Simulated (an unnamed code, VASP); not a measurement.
# Cross-check of LaP between VASP and the unnamed code

Wanted: the spread between two codes on one cell, functional and k mesh.

Main program and level: unnamed code; plane waves, with VASP 6.6.1 beside it; relaxation of cell and atoms at PBE.

### Step 1. The structure

The structure is cubic, space group Fm-3m (No. 225). Conventional cell: a = 6.025 Å, b = 6.025 Å, c = 6.025 Å, α = 90.00°, β = 90.00°, γ = 90.00°. La has 6 P at 3.01 Å nearest. Nearest to P lie 6 La at 3.01 Å. Farther neighbours are not listed.

Coordinates:

```xyz
2
Lattice="0.0000 3.0125 3.0125 3.0125 0.0000 3.0125 3.0125 3.0125 0.0000" Properties=species:S:1:pos:R:3 pbc="T T T"
La    0.0000    0.0000    0.0000
P     3.0125    3.0125    3.0125
```

### Step 2. VASP: relaxation of cell and atoms, PBE

The relaxed volume is the usual yardstick between codes: its relative difference is about their pressure difference at one cell divided by the bulk modulus.

Lines of VASP's logs that name or quote its potential files are left out.

The input, INCAR:

```
SYSTEM = LaP
PREC = Accurate
ENCUT = 520
EDIFF = 1E-06
NELM = 100
ISMEAR = -1
SIGMA = 0.05
LREAL = .FALSE.
ALGO = Normal
GGA = PE
NBANDS = 14
LASPH = .TRUE.
LORBIT = 11
LWAVE = .FALSE.
LCHARG = .FALSE.
KPAR = 2
IBRION = 2
NSW = 60
ISIF = 3
EDIFFG = -0.01
```

The input, POSCAR:

```
LaP
1.0
    0.0000000000      3.0125000000      3.0125000000
    3.0125000000      0.0000000000      3.0125000000
    3.0125000000      3.0125000000      0.0000000000
La P
1 1
Direct
    0.0000000000      0.0000000000      0.0000000000
    0.5000000000      0.5000000000      0.5000000000
```

The input, KPOINTS:

```
Automatic mesh
0
Gamma
8 8 8
0 0 0
```

Potentials, in the order of the species: La and P (PBE family, release 64).

Started as:

```
$ mpirun -np 2 vasp_std
```

Numbers of over 12 decimals in the logs are rounded to 6 here.

The program printed:

```text
[banner, memory and clock lines left out]
running    2 mpi-ranks, on    1 nodes
 distrk:  each k-point on    1 cores,    2 groups
 distr:  one band on    1 cores,    1 groups

 POSCAR found type information on POSCAR LaP
 POSCAR found :  2 types and       2 ions
 LDA part: xc-table for (Slater+PW92), standard interpolation
 POSCAR, INCAR and KPOINTS ok, starting setup
 FFT: planning ... GRIDC
 FFT: planning ... GRID_SOFT
 FFT: planning ... GRID
 WAVECAR not read
 entering main loop
       N       E                     dE             d eps       ncg     rms          rms(c)
DAV:   1     0.132392119129E+03    0.13239E+03   -0.57585E+03   820   0.148E+03
DAV:   2     0.140083675620E+01   -0.13099E+03   -0.12249E+03  1036   0.211E+02
DAV:   3    -0.131265601975E+02   -0.14527E+02   -0.13891E+02  1210   0.106E+02
DAV:   4    -0.137214072763E+02   -0.59485E+00   -0.59167E+00  1468   0.189E+01
DAV:   5    -0.137662211859E+02   -0.44814E-01   -0.44793E-01  1250   0.406E+00    0.421E+00
DAV:   6    -0.134343224595E+02    0.33190E+00   -0.14160E+00  1360   0.565E+00    0.290E+00
DAV:   7    -0.134383079889E+02   -0.39855E-02   -0.96383E-02  1332   0.214E+00    0.142E+00
DAV:   8    -0.134481332291E+02   -0.98252E-02   -0.34319E-02  1286   0.199E+00    0.263E-01
DAV:   9    -0.134483314111E+02   -0.19818E-03   -0.37440E-03  1444   0.794E-01    0.186E-01
DAV:  10    -0.134483483916E+02   -0.16981E-04   -0.56807E-04  1446   0.274E-01    0.474E-02
DAV:  11    -0.134483294362E+02    0.18955E-04   -0.34426E-04  1428   0.150E-01    0.278E-02
DAV:  12    -0.134483236832E+02    0.57530E-05   -0.24168E-05  1156   0.261E-02    0.725E-03
DAV:  13    -0.134483230191E+02    0.66401E-06   -0.50125E-06  1314   0.207E-02
   1 F= -.13448323E+02 E0= -.13447250E+02  d E =-.134483E+02
 curvature:   0.00 expect dE= 0.000E+00 dE for cont linesearch  0.000E+00
 trial: gam= 0.00000 g(F)=  0.498E-60 g(S)=  0.701E-02 ort = 0.000E+00 (trialstep = 0.100E+01)
 search vector abs. value=  0.701E-02
 bond charge predicted
       N       E                     dE             d eps       ncg     rms          rms(c)
DAV:   1    -0.134840774891E+02   -0.35754E-01   -0.10994E+00  1078   0.962E+00    0.943E-01
DAV:   2    -0.134565627445E+02    0.27515E-01   -0.85133E-02  1362   0.413E+00    0.448E-01
DAV:   3    -0.134489882400E+02    0.75745E-02   -0.38739E-02  1398   0.200E+00    0.134E-01
DAV:   4    -0.134489136678E+02    0.74572E-04   -0.13317E-03  1276   0.375E-01    0.857E-02
DAV:   5    -0.134489224070E+02   -0.87392E-05   -0.57923E-04  1460   0.245E-01    0.275E-02
DAV:   6    -0.134489171275E+02    0.52795E-05   -0.10684E-04  1412   0.917E-02    0.322E-02
DAV:   7    -0.134489097803E+02    0.73472E-05   -0.19865E-05  1370   0.518E-02    0.412E-03
DAV:   8    -0.134489088601E+02    0.92027E-06   -0.80376E-06  1410   0.236E-02
   2 F= -.13448909E+02 E0= -.13447997E+02  d E =-.585841E-03
 trial-energy change:   -0.000586  1 .order   -0.000697   -0.007007    0.005614
 step:   0.5421(harm=  0.5552)  dis= 0.00000  next Energy=   -13.450205 (dE=-0.188E-02)
 bond charge predicted
       N       E                     dE             d eps       ncg     rms          rms(c)
DAV:   1    -0.134574874592E+02   -0.85777E-02   -0.23258E-01  1082   0.450E+00    0.425E-01
DAV:   2    -0.134518994378E+02    0.55880E-02   -0.15606E-02  1334   0.174E+00    0.211E-01
DAV:   3    -0.134502083081E+02    0.16911E-02   -0.94339E-03  1354   0.986E-01    0.723E-02
DAV:   4    -0.134501874717E+02    0.20836E-04   -0.36468E-04  1232   0.196E-01    0.500E-02
DAV:   5    -0.134501934140E+02   -0.59423E-05   -0.10480E-04  1446   0.103E-01    0.288E-02
DAV:   6    -0.134501947260E+02   -0.13120E-05   -0.39658E-06  1140   0.116E-02    0.240E-02
DAV:   7    -0.134502047753E+02   -0.10049E-04   -0.94932E-06  1348   0.455E-02    0.258E-03
DAV:   8    -0.134502047944E+02   -0.19056E-07   -0.30537E-06  1184   0.164E-02
   3 F= -.13450205E+02 E0= -.13449227E+02  d E =-.188178E-02
 curvature:  -0.28 expect dE=-0.186E-07 dE for cont linesearch -0.186E-07
 trial: gam= 0.00000 g(F)=  0.603E-61 g(S)=  0.670E-07 ort =-0.217E-04 (trialstep = 0.908E+00)
 search vector abs. value=  0.671E-07
 reached required accuracy - stopping structural energy minimisation
```

Parts of OUTCAR (step 2):

```text
ion  position               nearest neighbor table
   1  0.000  0.000  0.000-   2 3.01   2 3.01   2 3.01   2 3.01   2 3.01   2 3.01
   2  0.500  0.500  0.500-   1 3.01   1 3.01   1 3.01   1 3.01   1 3.01   1 3.01

  LATTYP: Found a face centered cubic cell.
 ALAT       =     6.0250000000

 Subroutine GETGRP returns: Found 48 space group operations
 (whereof 48 operations were pure point group operations)

The static configuration has the point symmetry O_h .

 Found     29 irreducible k-points:

   k-points           NKPTS =     29   k-points in BZ     NKDIM =     29   number of bands    NBANDS=     14

   dimension x,y,z NGX =    32 NGY =   32 NGZ =   32
   dimension x,y,z NGXF=    64 NGYF=   64 NGZF=   64

   ENCUT  =  520.0 eV  38.22 Ry    6.18 a.u.   7.92  7.92  7.92*2*pi/ulx,y,z

   NELECT =      16.0000    total number of electrons

 k-points in reciprocal lattice and weights: Automatic mesh
   0.00000000  0.00000000  0.00000000       0.002
   0.12500000  0.00000000  0.00000000       0.016
   0.25000000  0.00000000  0.00000000       0.016
   0.37500000  0.00000000  0.00000000       0.016
   0.50000000  0.00000000  0.00000000       0.008
   0.12500000  0.12500000  0.00000000       0.012
   0.25000000  0.12500000  0.00000000       0.047
   0.37500000  0.12500000  0.00000000       0.047
   0.50000000  0.12500000  0.00000000       0.047
[...]
-0.37500000  0.50000000  0.12500000       0.023
  -0.25000000  0.50000000  0.25000000       0.012

 average (electrostatic) potential at core
       1 -96.9514       2 -80.4936

 E-fermi :   6.3921

 k-point     1 :       0.0000    0.0000    0.0000
  band No.  band energies     occupation
      1     -25.4544      2.00000
      2      -8.9761      2.00000
      3      -8.9761      2.00000
      4      -8.9761      2.00000
      5      -2.7835      2.00000
      6       6.4491      0.48423
      7       6.4491      0.48423
      8       6.4491      0.48423
      9       8.1556      0.00000
     10       8.1556      0.00000
    ...

 k-point     2 :       0.1250    0.0000    0.0000
  band No.  band energies     occupation
    ...
      4      -8.9833      2.00000
      5      -2.5835      2.00000
      6       5.7818      1.99999
      7       6.0303      1.99856
      8       6.0303      1.99856
      9       8.1560      0.00000
     10       8.3580      0.00000
     11       8.3580      0.00000
     12       9.1795      0.00000
     13       9.1983      0.00000
    ...

 k-point     3 :       0.2500    0.0000    0.0000
  band No.  band energies     occupation
    ...
      4      -9.0007      2.00000
      5      -2.0951      2.00000
      6       4.6324      2.00000
      7       5.3583      2.00000
      8       5.3583      2.00000
      9       8.2844      0.00000
     10       8.7789      0.00000
     11       8.7789      0.00000
     12       9.3399      0.00000
     13       9.3399      0.00000
    ...

  Total       -0.0009625     -0.0009625     -0.0009625      0.0000000     -0.0000000      0.0000000
  in kB       -0.0278628     -0.0278628     -0.0278628      0.0000000     -0.0000000      0.0000000
  external PRESSURE =      -0.0278628 kB  Pullay stress =       0.0000000 kB

  energy-cutoff  :      520.00
  volume of cell :       55.35
      direct lattice vectors                 reciprocal lattice vectors
     0.000000000  3.024758685  3.024758685    -0.165302443  0.165302443  0.165302443
     3.024758685  0.000000000  3.024758685     0.165302443 -0.165302443  0.165302443
     3.024758685  3.024758685  0.000000000     0.165302443  0.165302443 -0.165302443

 POSITION                                       TOTAL-FORCE (eV/Angst)
 -----------------------------------------------------------------------------------
      0.00000      0.00000      0.00000         0.000000      0.000000      0.000000
      3.02476      3.02476      3.02476        -0.000000     -0.000000     -0.000000
 -----------------------------------------------------------------------------------
    total drift:                                0.000000     -0.000000     -0.000000

  FREE ENERGIE OF THE ION-ELECTRON SYSTEM (eV)
  ---------------------------------------------------
  free  energy   TOTEN  =       -13.4502047944 eV

  energy  without entropy=      -13.4482492956  energy(sigma->0) =      -13.44922704

 reached required accuracy - stopping structural energy minimisation

 total charge
# of ion       s       p       d       f       tot
--------------------------------------------------
    1        2.017   5.669   0.658   0.132   8.475
    2        1.037   1.507   0.000   0.000   2.544
--------------------------------------------------
tot          3.054   7.176   0.658   0.132  11.019

[... 3 further parts left out ...]
```

### Step 3. The unnamed code: relaxation of cell and atoms, PBE

The unnamed code runs on its default PAW (the set named soft_2) files.

The same cell, functional, mesh and smearing now go to the unnamed code, which takes its cutoff from its data sets.

The input, input.yaml:

```yaml
crystal:
  lattice:
    - [0.0, 3.0125, 3.0125]
    - [3.0125, 0.0, 3.0125]
    - [3.0125, 3.0125, 0.0]
  atoms:
    - { symbol: La, position: [0.0, 0.0, 0.0] }
    - { symbol: P, position: [0.5, 0.5, 0.5] }
hamiltonian:
  xc: pbe
  pseudopotentials: { kind: paw }
kpoints:
  mp_grid: { grid: [8, 8, 8] }
scf:
  occupations: { method: fermi_dirac, width: 0.05 }
relax:
  f_tol: 0.01
  max_steps: 60
  cell: { stress_tol: 0.05 }
output:
  forces: true
  stress: true
```

Started as:

```
$ dft run input.yaml --threads 4 --pin off --max-ram 9216MiB --backend cpu --events-out ev --progress --plain --runs-dir out
```

The program printed:

```text
Engine: dft, aarch64-unknown-linux-gnu
Pseudopotentials: kind: paw
Pseudopotential: La, paw, valence charge 11, recommended cutoff 420 eV (normal), La.paw
Pseudopotential: P, paw, valence charge 5, recommended cutoff 420 eV (normal), P.paw
Functional definition: PBE
  parameter kappa = 0.804
  parameter beta = 0.066725
  exchange = pbe_x(kappa = kappa, mu = beta*pi^2/3)
  correlation = pbe_c(beta = beta)
Crystal: 2 atoms, lattice volume = 54.678 Å³
Basis set: ecut = 420 eV, 1067 PW (Γ), exchange–correlation on 60×60×60 points (8 copies of the dense FFT grid, shifted against one another)
Bands: 12, of which v1, the nominal top of the filled ones, is band 8 counted from 1 (7 counted from 0)
Symmetry: 48 space group operations
Space group: Fm-3m (ITA 225), of the structure as read, at distance tolerance 3.8e-5 Å
k-points: 29 of 512
Non-local potential: La, projectors of the file, l = 0: 3, l = 1: 2, l = 2: 2, l = 3: 3
Non-local potential: P, projectors of the file, l = 0: 2, l = 1: 2, l = 2: 2
PAW form: soft (Blöchl's): semilocal exchange-correlation on the pseudo side does not see the compensation charge
PAW one-centre angular grid: La, 590 points (default); XC on 64 Gauss nodes
PAW one-centre angular grid: P, 110 points (default); XC on 64 Gauss nodes
Initial density: superposition of atomic densities (neutral atoms: chi_scale 0, normalization atom), corrected by the library's trained network
Initial wavefunctions: pseudopotential atomic-orbital guess
Functional: x = pbe(κ = 0.804, μ = 0.219515), c = pbe(β = 0.066725)
SCF iter   1: F=—  HF=-7008.956748 eV  |F-HF|=—  |Δ(HF+E_count)|=         —  Δρ=1.02e-3  dr2=1.16e-3  ethr=1.77e-3  ⟨swp⟩=5.1  Hψ=1897  notcnv=0
preconditioner: auto → none  [insulator: Δε(μ)=0.159 eV  Ē_g=10.940 eV  σ=0.050 eV  W_gap=0.64  n_scr=14 (ndim 8)  ℏωp=18.8 eV  f_vac=0.000  D(μ)=0.23/eV (n_scr^D=0)  ε∞_Penn≈4.0]
SCF iter   2: F=—  HF=-7008.955825 eV  |F-HF|=—  |Δ(HF+E_count)|=   9.24e-4  Δρ=5.96e-4  dr2=3.56e-4  ethr=7.26e-6  ⟨swp⟩=2.4  Hψ=940  notcnv=0
SCF iter   3: F=—  HF=-7008.955744 eV  |F-HF|=—  |Δ(HF+E_count)|=   8.03e-5  Δρ=2.23e-4  dr2=6.80e-6  ethr=2.23e-6  ⟨swp⟩=2.0  Hψ=502  notcnv=0
SCF iter   4: F=—  HF=-7008.955761 eV  |F-HF|=—  |Δ(HF+E_count)|=   1.70e-5  Δρ=6.91e-5  dr2=9.44e-7  ethr=4.25e-8  ⟨swp⟩=2.2  Hψ=587  notcnv=0
iter 5 did not close the SCF: its close was put off for the readings that it lacked (scf_convergence_deferred on its scf_iter line)
SCF iter   5: F=-7008.955764 eV  HF=-7008.955764 eV  |F-HF|=3.55e-8  |Δ(HF+E_count)|=   2.67e-6  Δρ=1.48e-5  dr2=8.14e-8  ethr=5.90e-9  ⟨swp⟩=2.0  Hψ=554  notcnv=0
SCF iter   6: F=-7008.955764 eV  HF=-7008.955764 eV  |F-HF|=3.31e-9  |Δ(HF+E_count)|=   1.96e-8  Δρ=6.18e-6  dr2=1.20e-8  ethr=5.09e-10  ⟨swp⟩=3.0  Hψ=1350  notcnv=0
SCF 1 converged in 6 iterations: F = -7008.955764 eV  dr2 = 1.20e-8
  greatest PAW one-centre occupation: 0.972 electrons in one spin orbital (limit 2), on the La atom at site 0 (counted from 0), in its partial waves of l = 0
relax step   1: F+E_penalty+E_count = -7008.95576389 eV  Δ(F+E_penalty+E_count) = +0.000e0 eV  max|allowed force component| = 1.216e-30 eV/Å  Δτ_max = 0.0000 Å  P = +1.046 GPa  Ω = 54.678 Å³  (6 SCF iters, dr2 threshold 1.00e-7 eV, accepted)
[...]
relax step   2: F+E_penalty+E_count = -7008.95543082 eV  Δ(F+E_penalty+E_count) = +3.331e-4 eV  max|allowed force component| = 8.283e-30 eV/Å  Δτ_max = 0.0000 Å  P = -1.047 GPa  Ω = 56.287 Å³  energy of the carried Pulay correction = -7.881e-5 eV  (4 SCF iters, dr2 threshold 2.00e-7 eV, rejected (line search))
[...]
relax step   3: F+E_penalty+E_count = -7008.95822633 eV  Δ(F+E_penalty+E_count) = -2.462e-3 eV  max|allowed force component| = 3.418e-30 eV/Å  Δτ_max = 0.0000 Å  P = -0.022 GPa  Ω = 55.470 Å³  energy of the carried Pulay correction = -3.909e-5 eV  (6 SCF iters, accepted)
[...]
relax step   4: F+E_penalty+E_count = -7008.95826919 eV  Δ(F+E_penalty+E_count) = -4.287e-5 eV  max|allowed force component| = 3.813e-30 eV/Å  Δτ_max = 0.0000 Å  P = -0.020 GPa  Ω = 55.470 Å³  stress off target by 2.00e-2 GPa  SCF on the basis re-selected at this cell (its energy is not comparable with the rows above)  (4 SCF iters)
basis re-selected at this cell: Δ(F+E_penalty+E_count) = -4.287e-5 eV, ΔP = +0.002 GPa vs the last step (what re-selecting the basis moved, of the pressure what is left beyond the Pulay correction that the steps carried, after the strain that the cell walked since its last selection, with what the two solves' SCF thresholds leave and, on support functions, any second-order correction that the steps lacked; it is no m [...]
SCF converged after 4 iterations
Free energy (F): -7008.958269 eV
Harris-Foulkes:  -7008.958269 eV  (|F-HF|=1.00e-11)
Internal energy: -7008.956325 eV  (E = F + TS)
E sigma→0 (E₀):  -7008.957297 eV
Entropy (-TS):   -0.001945 eV (-0.972 meV/atom)
Fermi energy:    8.845289 eV
--- Per-component energies (eV) ---
  E_band       = -40.448492
  E_kinetic    = 260.944354
  E_local      = -396.859923  (includes V_loc(G=0)·N_el)
  E_nonlocal   = 129.776930
  E_hartree    = 122.793313
  E_xc         = -200.896873
  E_vxc        = -208.334629  (∫ρ·V_xc dr)
  E_paw        = -5986.066207  (= ΣΔE_a)
  E_vpaw       = -71.561867  (= ΣTr[D̂ρ^β])
  E_aug_tail   = 0.000003  (compensation charges beyond the density's cutoff)
  E_ewald      = -938.647921
  E_smearing   = -0.001945  (= −TS)
  E_closure    = -0.000000  (closes the sum)
  Σ components = -7008.958269   (vs F -7008.958269, Δ=0.00e0)
--- Forces (eV/Å), atoms counted from 1 ---
  atom   1  La    -0.00000000     0.00000000     0.00000000
  atom   2  P      0.00000000    -0.00000000     0.00000000
  max |Σ_I F_I| component: 3.55e-30 eV/Å
--- Stress (GPa, compression-positive) ---
       -0.019987      -0.000000      -0.000000
       -0.000000      -0.019987      -0.000000
       -0.000000      -0.000000      -0.019987
  P = ⅓ Tr σ = -0.0200 GPa (-0.200 kbar)
--- Relaxed structure (3 steps of the walk, 2 accepted, 1 SCFs on fresh bases) ---
  F+E_penalty+E_count = -7008.95826919 eV   max|allowed force component| = 3.813e-30 eV/Å   (the final SCF, on the basis selected at the relaxed cell)
  cell:  # Å, volume = 55.4700 Å³
    - [0, 3.026979, 3.026979]
    - [3.026979, 0, 3.026979]
    - [3.026979, 3.026979, 0]
  atoms:
    - { symbol: La, position: [0, 0, 0] }
    - { symbol: P, position: [0.500000, 0.500000, 0.500000] }
```

It took 2.8 s on 4 threads of Arm Neoverse N1, shared host; peak memory 0.35 GiB; 8.8 s of CPU time.

### Step 4. Side by side

Known differences besides the PAW data sets themselves: both relaxations stop at a tolerance, which leaves soft axes loose, and VASP keeps its plane-wave basis; the cutoff is 420 eV in the unnamed code and 520 eV in VASP; the unnamed code adds a Pulay correction to the stress that steers its cell, VASP none. Total energies have different zeros and are not compared.

The two programs side by side:

```
                                         quantity  unnamed  VASP  difference
                                      volume (Å³)   55.47  55.35     +0.22 %
edge a after relaxation, in the typed setting (Å)   4.281  4.278     +0.07 %
```

The walks stopped with -0.02 GPa left in the unnamed code and 0.00 GPa in VASP; each walk ends within a tolerance, so the volume difference is uncertain by about these residues over the bulk modulus, most in soft cells.

### Step 5. What came out

```
difference in volume (relaxation of cell and atoms, PBE) : 0.22 %
```

In words: The difference in volume is 0.22 % (relaxation of cell and atoms, PBE), within the 1.2 % picked in this series as the mark of a large difference, as far as the stopping tolerances let one tell. How closely two codes agree says nothing of how well the functional describes the real material.

[Lines on the potential files, build, host, timing and source positions are cut from VASP's logs without a mark.]

[Logs are printed without paths, hosts, clocks, repeated set-up lines and the standing remarks that a program may print on its own settings, such as how far it seeks lower states.]

[Hosts, paths, dates, database ids (printed as entryN), source tags and the programs' standing remarks are cut or masked in the printed files.]
